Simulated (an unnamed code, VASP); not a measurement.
## MgSe in two plane-wave programs

Aim: how closely do two programs agree when they are given the same cell, functional and k mesh?

Method: plane waves, with VASP 6.6.1 beside it; single point at PBEsol, in the unnamed code.

The database entry behind the starting cell differs from later determinations by our own check (0.1 to 0.3 % short, probably kX units), so it need not match the best structure at ambient conditions.

### 1. The structure

The structure is cubic, space group Fm-3m (No. 225). The conventional cell has a = 5.451 Å, b = 5.451 Å, c = 5.451 Å, α = 90.00°, β = 90.00°, γ = 90.00°. Se has 6 Mg at 2.73 Å nearest. Mg has 6 Se at 2.73 Å nearest. Farther neighbours and most contacts between anions are not listed.

Structure file:

```cif
data_structure
_symmetry_space_group_name_H-M 'Fm-3m'
_symmetry_Int_Tables_number 225
_cell_length_a 5.4510
_cell_length_b 5.4510
_cell_length_c 5.4510
_cell_angle_alpha 90.000
_cell_angle_beta 90.000
_cell_angle_gamma 90.000
_cell_volume 161.97
loop_
_atom_site_label
_atom_site_type_symbol
_atom_site_symmetry_multiplicity
_atom_site_Wyckoff_symbol
_atom_site_fract_x
_atom_site_fract_y
_atom_site_fract_z
_atom_site_occupancy
Se1 Se 4 b 0.50000 0.00000 0.00000 1
Mg1 Mg 4 a 0.00000 0.00000 0.00000 1
```

### 2. The unnamed code: single point, PBEsol

The unnamed code runs on its default PAW (the set named soft_2) files.

A single point gives forces, pressure and levels at one fixed geometry, so differences don't come from the geometry; what else differs is listed under the comparison.

The input, input.yaml:

```yaml
crystal:
  lattice:
    - [0.0, 2.7255, 2.7255]
    - [2.7255, 0.0, 2.7255]
    - [2.7255, 2.7255, 0.0]
  atoms:
    - { symbol: Se, position: [0.5, 0.5, 0.5] }
    - { symbol: Mg, position: [0.0, 0.0, 0.0] }
hamiltonian:
  xc: pbesol
  pseudopotentials: { kind: paw }
kpoints:
  mp_grid: { grid: [8, 8, 8] }
scf:
  occupations: { method: gaussian, width: 0.05 }
  n_extra_bands: 4
output:
  forces: true
  stress: true
  eigenvalues: true
  write_density: true
  write_potential: true
  elf: true
  volumetric_format: npy
```

The run is started by

```
$ dft run input.yaml --threads 2 --pin off --max-ram 4608MiB --backend cpu --events-out ev --progress --plain --runs-dir out
```

Numbers of over 12 decimals in the logs are rounded to 6 here.

Output:

```text
scf.n_extra_bands = 4 over 13 filled bands (N_el = 26.0): the run solves 17 bands
Engine: dft, x86_64-unknown-linux-gnu
Pseudopotentials: kind: paw
Pseudopotential: Se, paw, valence charge 16, recommended cutoff 420 eV (normal), Se.paw
Pseudopotential: Mg, paw, valence charge 10, recommended cutoff 420 eV (normal), Mg.paw
Functional definition: PBEsol
  exchange = pbesol_x
  correlation = pbesol_c
Crystal: 2 atoms, lattice volume = 40.492 Å³
Basis set: ecut = 420 eV, 749 PW (Γ), exchange–correlation on 54×54×54 points (8 copies of the dense FFT grid, shifted against one another)
Bands: 17, of which v1, the nominal top of the filled ones, is band 13 counted from 1 (12 counted from 0)
Symmetry: 48 space group operations
Space group: Fm-3m (ITA 225), of the structure as read, at distance tolerance 3.4e-5 Å
k-points: 29 of 512
Non-local potential: Se, projectors of the file, l = 0: 2, l = 1: 2, l = 2: 3, l = 3: 1
Non-local potential: Mg, projectors of the file, l = 0: 3, l = 1: 2, l = 2: 1
PAW form: soft (Blöchl's): semilocal exchange-correlation on the pseudo side does not see the compensation charge
PAW frozen core: Se, regenerated for the run's functional, and the local potential with it (the file was generated under x = pbe(κ = 0.804, μ = 0.219515), c = pbe(β = 0.066725))
PAW frozen core: Mg, regenerated for the run's functional, and the local potential with it (the file was generated under x = pbe(κ = 0.804, μ = 0.219515), c = pbe(β = 0.066725))
PAW one-centre angular grid: Se, 590 points (default); XC on 64 Gauss nodes
PAW one-centre angular grid: Mg, 110 points (default); XC on 64 Gauss nodes
Initial density: superposition of atomic densities (neutral atoms: chi_scale 0, normalization atom), corrected by the library's trained network
Initial wavefunctions: pseudopotential atomic-orbital guess
Functional: x = pbesol(κ = 0.804, μ = 0.123457), c = pbesol(β = 0.046)
SCF iter   1: F=—  HF=-7338.785705 eV  |F-HF|=—  |Δ(HF+E_count)|=         —  Δρ=2.52e-3  dr2=3.13e-3  ethr=1.77e-3  ⟨swp⟩=5.7  Hψ=2393  notcnv=0
preconditioner: auto → none  [insulator: Δε(μ)=1.737 eV  Ē_g=11.215 eV  σ=0.050 eV  W_gap=1.00  n_scr=14 (ndim 8)  ℏωp=16.5 eV  f_vac=0.000  D(μ)=0.00/eV (n_scr^D=0)  ε∞_Penn≈3.2]
SCF iter   2: F=—  HF=-7338.783843 eV  |F-HF|=—  |Δ(HF+E_count)|=   1.86e-3  Δρ=1.04e-3  dr2=3.20e-4  ethr=1.20e-5  ⟨swp⟩=3.0  Hψ=1139  notcnv=0
SCF iter   3: F=—  HF=-7338.783834 eV  |F-HF|=—  |Δ(HF+E_count)|=   8.79e-6  Δρ=3.02e-4  dr2=1.86e-5  ethr=1.23e-6  ⟨swp⟩=2.5  Hψ=817  notcnv=0
SCF iter   4: F=—  HF=-7338.783843 eV  |F-HF|=—  |Δ(HF+E_count)|=   9.20e-6  Δρ=5.84e-5  dr2=7.51e-7  ethr=7.15e-8  ⟨swp⟩=1.0  Hψ=498  notcnv=0
iter 5 did not close the SCF: its close was put off for the readings that it lacked (scf_convergence_deferred on its scf_iter line)
SCF iter   5: F=-7338.783843 eV  HF=-7338.783843 eV  |F-HF|=6.64e-10  |Δ(HF+E_count)|=   3.06e-7  Δρ=2.31e-6  dr2=1.06e-9  ethr=2.89e-9  ⟨swp⟩=1.1  Hψ=497  notcnv=0
SCF iter   6: F=-7338.783843 eV  HF=-7338.783843 eV  |F-HF|=1.96e-10  |Δ(HF+E_count)|=   1.29e-9  Δρ=6.14e-7  dr2=1.43e-10  ethr=4.08e-12  ⟨swp⟩=4.9  Hψ=2663  notcnv=0
SCF 1 converged in 6 iterations: F = -7338.783843 eV  dr2 = 1.43e-10
  greatest PAW one-centre occupation: 1.000 electrons in one spin orbital (limit 2), on the Mg atom at site 1 (counted from 0), in its partial waves of l = 0
SCF converged after 6 iterations
Free energy (F): -7338.783843 eV
Harris-Foulkes:  -7338.783843 eV  (|F-HF|=1.96e-10)
Internal energy: -7338.783843 eV  (E = F + TS)
E sigma→0 (E₀):  -7338.783843 eV
Fermi energy:    8.562736 eV
--- Per-component energies (eV) ---
  E_band       = -701.618281
  E_kinetic    = 196.916178
  E_local      = -3825.500027  (includes V_loc(G=0)·N_el)
  E_nonlocal   = -497.751820
  E_hartree    = 1685.261544
  E_xc         = -133.552787
  E_vxc        = -137.348788  (∫ρ·V_xc dr)
  E_paw        = -2148.765756  (= ΣΔE_a)
  E_vpaw       = 191.544208  (= ΣTr[D̂ρ^β])
  E_aug_tail   = -0.000610  (compensation charges beyond the density's cutoff)
  E_ewald      = -2616.457878
  E_core_change = 1.067313  (= ΣΔE_core)
  E_smearing   = -0.000000  (= −TS)
  E_closure    = -0.000000  (closes the sum)
  Σ components = -7338.783843   (vs F -7338.783843, Δ=0.00e0)
--- Forces (eV/Å), atoms counted from 1 ---
  atom   1  Se    -0.00000000     0.00000000     0.00000000
  atom   2  Mg    -0.00000000     0.00000000    -0.00000000
  max |Σ_I F_I| component: 1.31e-30 eV/Å
--- Stress (GPa, compression-positive) ---
       -0.045543       0.000000      -0.000000
       -0.000000      -0.045543      -0.000000
        0.000000      -0.000000      -0.045543
  P = ⅓ Tr σ = -0.0455 GPa (-0.455 kbar)
--- Band table (eV; the first three rows and the last of 29) ---
  k-point 0: bands = [... 9 lower, -5.2975, 7.6754, 7.6754, 7.6754, 10.1745, 15.0304, 15.0304, 15.0304]
  k-point 1: bands = [... 9 lower, -5.1635, 6.4372, 7.5733, 7.5733, 11.1527, 14.6985, 15.2594, 15.2594]
  k-point 2: bands = [... 9 lower, -4.8045, 4.6320, 7.3527, 7.3527, 11.7004, 14.7093, 14.7093, 15.3789]
  k-point 28: bands = [... 9 lower, -3.8120, 4.3250, 4.3250, 5.1053, 12.2069, 14.6055, 15.1602, 15.1602]
```

Elapsed: 2 s, on 2 threads of AMD EPYC 7B13 (Zen 3), shared host; peak memory 0.37 GiB.

The column dr2 measures how far the density is from self-consistency, as an energy; F and HF (Harris–Foulkes) agree once it is small.

The run ends at a pressure of -0.05 GPa.

### 3. VASP: single point, PBEsol

The same cell, functional, mesh and smearing now go to VASP, with its own data sets and cutoff.

Lines of VASP's logs that name or quote its potential files are left out.

The input, INCAR:

```
SYSTEM = MgSe
PREC = Accurate
ENCUT = 400
EDIFF = 1E-05
NELM = 100
ISMEAR = 0
SIGMA = 0.05
LREAL = .FALSE.
ALGO = Normal
GGA = PS
NBANDS = 10
LORBIT = 11
LWAVE = .FALSE.
LCHARG = .FALSE.
KPAR = 4
```

The input, POSCAR:

```
MgSe
1.0
    0.0000000000      2.7255000000      2.7255000000
    2.7255000000      0.0000000000      2.7255000000
    2.7255000000      2.7255000000      0.0000000000
Se Mg
1 1
Direct
    0.5000000000      0.5000000000      0.5000000000
    0.0000000000      0.0000000000      0.0000000000
```

The input, KPOINTS:

```
Automatic mesh
0
Gamma
8 8 8
0 0 0
```

PAW data sets: Se and Mg (PBE family, release 64).

The run is started by

```
$ mpirun -np 4 vasp_std
```

Output:

```text
[banner, memory and clock lines left out]
running    4 mpi-ranks, on    1 nodes
 distrk:  each k-point on    1 cores,    4 groups
 distr:  one band on    1 cores,    1 groups

 POSCAR found type information on POSCAR SeMg
 POSCAR found :  2 types and       2 ions
|                                                                             |
|               ----> ADVICE to this user running VASP <----                  |
|                                                                             |
|     You enforced a specific xc type in the INCAR file but a different       |
|     [... a line on the potential file left out ...]
|     I HOPE YOU KNOW WHAT YOU ARE DOING!                                     |
|                                                                             |

 LDA part: xc-table for (Slater+PW92), standard interpolation
 POSCAR, INCAR and KPOINTS ok, starting setup
 FFT: planning ... GRIDC
 FFT: planning ... GRID_SOFT
 FFT: planning ... GRID
 WAVECAR not read
 entering main loop
       N       E                     dE             d eps       ncg     rms          rms(c)
DAV:   1     0.170721499088E+02    0.17072E+02   -0.30087E+03   628   0.513E+02
DAV:   2    -0.737453674761E+01   -0.24447E+02   -0.23403E+02   726   0.885E+01
DAV:   3    -0.840045933205E+01   -0.10259E+01   -0.10250E+01   696   0.197E+01
DAV:   4    -0.840544970228E+01   -0.49904E-02   -0.49901E-02   680   0.164E+00
DAV:   5    -0.840548067575E+01   -0.30973E-04   -0.30973E-04   680   0.123E-01    0.293E+00
DAV:   6    -0.815328631536E+01    0.25219E+00   -0.44912E-01   610   0.266E+00    0.183E+00
DAV:   7    -0.810773858794E+01    0.45548E-01   -0.19449E-01   636   0.185E+00    0.880E-01
DAV:   8    -0.810541988155E+01    0.23187E-02   -0.81572E-03   642   0.492E-01    0.226E-01
DAV:   9    -0.810533309113E+01    0.86790E-04   -0.25866E-04   646   0.884E-02    0.118E-01
DAV:  10    -0.810532850295E+01    0.45882E-05   -0.13087E-04   648   0.491E-02    0.288E-02
DAV:  11    -0.810532591713E+01    0.25858E-05   -0.94590E-06   336   0.147E-02
   1 F= -.81053259E+01 E0= -.81053259E+01  d E =-.106622E-16
```

OUTCAR, selected parts (step 3):

```text
ion  position               nearest neighbor table
   1  0.500  0.500  0.500-   2 2.73   2 2.73   2 2.73   2 2.73   2 2.73   2 2.73
   2  0.000  0.000  0.000-   1 2.73   1 2.73   1 2.73   1 2.73   1 2.73   1 2.73

  LATTYP: Found a face centered cubic cell.
 ALAT       =     5.4510000000

 Subroutine GETGRP returns: Found 48 space group operations
 (whereof 48 operations were pure point group operations)

The static configuration has the point symmetry O_h .

 Found     29 irreducible k-points:

   k-points           NKPTS =     29   k-points in BZ     NKDIM =     29   number of bands    NBANDS=     10

   dimension x,y,z NGX =    28 NGY =   28 NGZ =   28
   dimension x,y,z NGXF=    56 NGYF=   56 NGZF=   56

   ENCUT  =  400.0 eV  29.40 Ry    5.42 a.u.   6.29  6.29  6.29*2*pi/ulx,y,z

   NELECT =       8.0000    total number of electrons

 k-points in reciprocal lattice and weights: Automatic mesh
   0.00000000  0.00000000  0.00000000       0.002
   0.12500000  0.00000000  0.00000000       0.016
   0.25000000  0.00000000  0.00000000       0.016
   0.37500000  0.00000000  0.00000000       0.016
   0.50000000  0.00000000  0.00000000       0.008
   0.12500000  0.12500000  0.00000000       0.012
   0.25000000  0.12500000  0.00000000       0.047
   0.37500000  0.12500000  0.00000000       0.047
   0.50000000  0.12500000  0.00000000       0.047
[...]
-0.37500000  0.50000000  0.12500000       0.023
  -0.25000000  0.50000000  0.25000000       0.012

 average (electrostatic) potential at core
       1 -53.6289       2 -37.6977

 E-fermi :   3.4198

 k-point     1 :       0.0000    0.0000    0.0000
  band No.  band energies     occupation
      1      -9.8272      2.00000
      2       3.1442      2.00000
      3       3.1442      2.00000
      4       3.1442      2.00000
      5       5.6445      0.00000
      6      10.4766      0.00000
      7      10.4766      0.00000
      8      10.4766      0.00000
      9      13.0851      0.00000
    ...

 k-point     2 :       0.1250    0.0000    0.0000
  band No.  band energies     occupation
      1      -9.6936      2.00000
      2       1.9035      2.00000
      3       3.0416      2.00000
      4       3.0416      2.00000
      5       6.6223      0.00000
      6      10.1521      0.00000
      7      10.7062      0.00000
      8      10.7062      0.00000
      9      12.0638      0.00000
    ...

 k-point     3 :       0.2500    0.0000    0.0000
  band No.  band energies     occupation
      1      -9.3353      2.00000
      2       0.0946      2.00000
      3       2.8200      2.00000
      4       2.8200      2.00000
      5       7.1640      0.00000
      6      10.1570      0.00000
      7      10.1570      0.00000
      8      10.8454      0.00000
      9      12.6622      0.00000
    ...

  Total       -0.0344719     -0.0344719     -0.0344719     -0.0000000     -0.0000000      0.0000000
  in kB       -1.3639787     -1.3639787     -1.3639787     -0.0000000     -0.0000000      0.0000000
  external PRESSURE =      -1.3639787 kB  Pullay stress =       0.0000000 kB

  energy-cutoff  :      400.00
  volume of cell :       40.49
      direct lattice vectors                 reciprocal lattice vectors
     0.000000000  2.725500000  2.725500000    -0.183452578  0.183452578  0.183452578
     2.725500000  0.000000000  2.725500000     0.183452578 -0.183452578  0.183452578
     2.725500000  2.725500000  0.000000000     0.183452578  0.183452578 -0.183452578

 POSITION                                       TOTAL-FORCE (eV/Angst)
 -----------------------------------------------------------------------------------
      2.72550      2.72550      2.72550         0.000000      0.000000      0.000000
      0.00000      0.00000      0.00000        -0.000000     -0.000000     -0.000000
 -----------------------------------------------------------------------------------
    total drift:                                0.000000      0.000000      0.000000

  FREE ENERGIE OF THE ION-ELECTRON SYSTEM (eV)
  ---------------------------------------------------
  free  energy   TOTEN  =        -8.1053259171 eV

  energy  without entropy=       -8.1053259171  energy(sigma->0) =       -8.10532592

 total charge
# of ion       s       p       d       tot
------------------------------------------
    1        1.436   2.493   0.012   3.941
    2        0.142   0.122   0.034   0.298
--------------------------------------------------
tot          1.578   2.615   0.046   4.239

[... 3 further parts left out ...]
```

The run ends at a pressure of -0.14 GPa.

### 4. Differences

Known differences besides the PAW data sets themselves: the data sets hold 26 valence electrons in the unnamed code (default PAW (the set named soft_2) files) and 8 in VASP; the cutoff is 420 eV in the unnamed code and 400 eV in VASP; the unnamed code makes its cores anew for this functional, VASP keeps those of its PBE data sets; VASP leaves aspherical gradient terms in its spheres out (LASPH is not set), the unnamed code keeps them. Total energies have different zeros and are not compared.

The two programs side by side:

| quantity | unnamed code | VASP | difference |
| --- | --- | --- | --- |
| pressure (GPa) | -0.05 | -0.14 | +0.09 |
| gap on the k mesh (eV) | 1.775 | 1.762 | +0.013 |

### 5. Summary of results

| Quantity | Value |
| --- | --- |
| difference in gap on the k mesh (single point, PBEsol) | 0.013 eV |

What this shows: The difference in gap on the k mesh is 0.013 eV (single point, PBEsol), within the 0.08 eV picked in this series as the mark of a large difference. Differences of this kind measure data sets and numerical settings, not the functional's error against experiment.

[Lines on the potential files, build, host, timing and source positions are cut from VASP's logs without a mark.]

[Logs are printed without paths, hosts, clocks, repeated set-up lines and the standing remarks that a program may print on its own settings, such as how far it seeks lower states.]

[Hosts, paths, dates, database ids (printed as entryN), source tags and the programs' standing remarks are cut or masked in the printed files.]
